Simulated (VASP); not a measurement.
# ScPd3 (Pm-3m) in VASP: further runs, part 2 of 2

VASP 6.6.1.

## 3. Relaxation of cell and atoms, PBEsol

This run uses another cell than the first one, of 15.78 Å³/atom.

Input file INCAR:

```
SYSTEM = ScPd3
  ALGO = Normal
  EDIFF = 1E-7
  EDIFFG = -0.01
  ENCUT = 600
  GGA = PS
  IBRION = 2
  ISIF = 3
  ISMEAR = 1
  LASPH = .TRUE.
  LCHARG = .FALSE.
  LREAL = .FALSE.
  LWAVE = .FALSE.
  NELM = 100
  NSW = 60
  PREC = Accurate
  SIGMA = 0.1
```

Input file KPOINTS:

```
k-points
0
G
  6 6 6
  0 0 0
```

Input file POSCAR:

```
ScPd3
1.0
    3.9820000000      0.0000000000      0.0000000000
    0.0000000000      3.9820000000      0.0000000000
    0.0000000000      0.0000000000      3.9820000000
Sc Pd
1 3
Direct
    0.0000000000      0.0000000000      0.0000000000
    0.0000000000      0.5000000000      0.5000000000
    0.5000000000      0.0000000000      0.5000000000
    0.5000000000      0.5000000000      0.0000000000
```

Potentials or basis: VASP PAW PBE potentials, release 64 (Sc_sv, Pd).

Started as:

```console
cat potpaw_PBE.64/Sc_sv/POTCAR potpaw_PBE.64/Pd/POTCAR > POTCAR
mpirun -np 1 vasp_std > vasp.out
```

OUTCAR:

```text
SYSTEM = ScPd3
   EDIFF = 1E-7
   EDIFFG = -0.01
   ENCUT = 600
   GGA = PS
   IBRION = 2
   ISIF = 3
   ISMEAR = 1
   LASPH = .TRUE.
   LREAL = .FALSE.
   NELM = 100
   NSW = 60
   PREC = Accurate

 ion  position               nearest neighbor table
   1  0.000  0.000  0.000-   2 2.82   3 2.82   4 2.82   2 2.82   3 2.82   2 2.82   4 2.82   2 2.82
                             3 2.82   4 2.82   3 2.82   4 2.82
   2  0.000  0.500  0.500-   1 2.82   3 2.82   4 2.82   1 2.82   4 2.82   1 2.82   3 2.82   1 2.82
                             3 2.82   4 2.82   4 2.82   3 2.82
   3  0.500  0.000  0.500-   1 2.82   2 2.82   4 2.82   1 2.82   4 2.82   2 2.82   4 2.82   4 2.82
                             1 2.82   2 2.82   1 2.82   2 2.82
   4  0.500  0.500  0.000-   1 2.82   2 2.82   3 2.82   2 2.82   3 2.82   1 2.82   3 2.82   3 2.82
                             1 2.82   2 2.82   2 2.82   1 2.82

  LATTYP: Found a simple cubic cell.
 ALAT       =     3.9820000000

  Lattice vectors:

 A1 = (   3.9820000000,   0.0000000000,   0.0000000000)
 A2 = (   0.0000000000,   3.9820000000,   0.0000000000)
 A3 = (   0.0000000000,   0.0000000000,   3.9820000000)

Analysis of symmetry for initial positions (statically):
=====================================================================
[... 164 lines left out ...]

 number of electron      41.0000005 magnetization

 Free energy of the ion-electron system (eV)
  ---------------------------------------------------
  ext. energy  EPLUGINS =         0.00000000
  ---------------------------------------------------
  free energy    TOTEN  =       -27.86755754 eV

  energy without entropy =      -27.86741350  energy(sigma->0) =      -27.86750952

------------------------ aborting loop because EDIFF is reached ----------------------------------------

  FORCE on cell =-STRESS in cart. coord.  units (eV):
  Direction    XX          YY          ZZ          XY          YZ          ZX
  --------------------------------------------------------------------------------------
  -------------------------------------------------------------------------------------
  Total       -1.7998016     -1.7998016     -1.7998016     -0.0000000     -0.0000000      0.0000000
  in kB      -45.6700456    -45.6700456    -45.6700456     -0.0000000     -0.0000000      0.0000000
  external PRESSURE =     -45.6700456 kB  Pullay stress =       0.0000000 kB
[... 63 lines left out ...]
--------------------------------------- Ionic step        3  -------------------------------------------

 number of electron      41.0000006 magnetization

 Free energy of the ion-electron system (eV)
  ---------------------------------------------------
  ext. energy  EPLUGINS =         0.00000000
  ---------------------------------------------------
  free energy    TOTEN  =       -27.89398146 eV

  energy without entropy =      -27.89280897  energy(sigma->0) =      -27.89359063

 E-fermi :   8.6299     XC(G=0): -12.8803

 val. band max:        8.5986351783   @ k =   0.1667   0.1667   0.1667
 cond. band min:       8.6410534134   @ k =   0.5000   0.3333   0.3333
 fundamental gap:      0.0424182350
 Fermi energy:         8.6299056503

 k-point     1 :       0.0000    0.0000    0.0000
  band No.  band energies     occupation
      1     -40.2683      2.00000
      2     -19.0006      2.00000
      3     -19.0006      2.00000
      4     -19.0006      2.00000
      5       1.7774      2.00000
      6       3.5428      2.00000
[... 560 lines left out ...]
  FREE ENERGIE OF THE ION-ELECTRON SYSTEM (eV)
  ---------------------------------------------------
  free  energy   TOTEN  =       -27.8939814647 eV

  energy  without entropy=      -27.8928089749  energy(sigma->0) =      -27.89359063

 reached required accuracy - stopping structural energy minimisation
```

CONTCAR:

```text
ScPd3
   1.00000000000000
     3.9440966991160646   -0.0000000000000000    0.0000000000000000
    -0.0000000000000000    3.9440966991160646   -0.0000000000000000
    -0.0000000000000000   -0.0000000000000000    3.9440966991160646
  Sc              Pd
     1     3
Direct
     0.0000000000000000    0.0000000000000000    0.0000000000000000
     0.0000000000000000    0.5000000000000000    0.5000000000000000
     0.5000000000000000    0.0000000000000000    0.5000000000000000
     0.5000000000000000    0.5000000000000000    0.0000000000000000

  0.00000000E+00  0.00000000E+00  0.00000000E+00
  0.00000000E+00  0.00000000E+00  0.00000000E+00
  0.00000000E+00  0.00000000E+00  0.00000000E+00
  0.00000000E+00  0.00000000E+00  0.00000000E+00
```

It took 36 s on 1 thread of Intel Xeon 6975P-C (Granite Rapids), shared host; peak memory 0.2 GiB.

Results:

```yaml
Free_energy: -27.8940 eV
Relaxed_volume: 15.34 Å³/atom
Relaxed_cell: a = 3.944 Å, b = 3.944 Å, c = 3.944 Å, α = 90.00°, β = 90.00°, γ = 90.00°
Space_group_after_relaxing_to_0.1_Å: Pm-3m (No. 221)
Energy_gained_by_relaxing: 6.6 meV/atom
Ionic_steps: 3
Pressure_after_relaxing: 0.0 GPa
Band_gap_on_the_k_mesh: zero (an odd number of electrons rules out a gap without spin polarisation)
```

Step by step:
| step | energy change (eV) | largest force (eV/Å) | pressure (GPa) | volume (Å³) |
| --- | --- | --- | --- | --- |
| 1 | 0.0000 | 0.0000 | -4.57 | 63.14 |
| 2 | 0.0194 | 0.0000 | 6.85 | 59.12 |
| 3 | -0.0264 | 0.0000 | -0.03 | 61.35 |

Final structure:
```cif
data_structure
_symmetry_space_group_name_H-M 'P 1'
_symmetry_Int_Tables_number 1
_cell_length_a 3.9441
_cell_length_b 3.9441
_cell_length_c 3.9441
_cell_angle_alpha 90.000
_cell_angle_beta 90.000
_cell_angle_gamma 90.000
_cell_volume 61.35
loop_
_atom_site_label
_atom_site_type_symbol
_atom_site_fract_x
_atom_site_fract_y
_atom_site_fract_z
_atom_site_occupancy
Sc1 Sc 0.00000 0.00000 0.00000 1
Pd1 Pd 0.00000 0.50000 0.50000 1
Pd2 Pd 0.50000 0.00000 0.50000 1
Pd3 Pd 0.50000 0.50000 0.00000 1
```

Caveat: the PAW data sets were made with another functional, which shifts forces and pressure a little.

The gap in the log of VASP goes by the Fermi energy; the results here count the filled bands.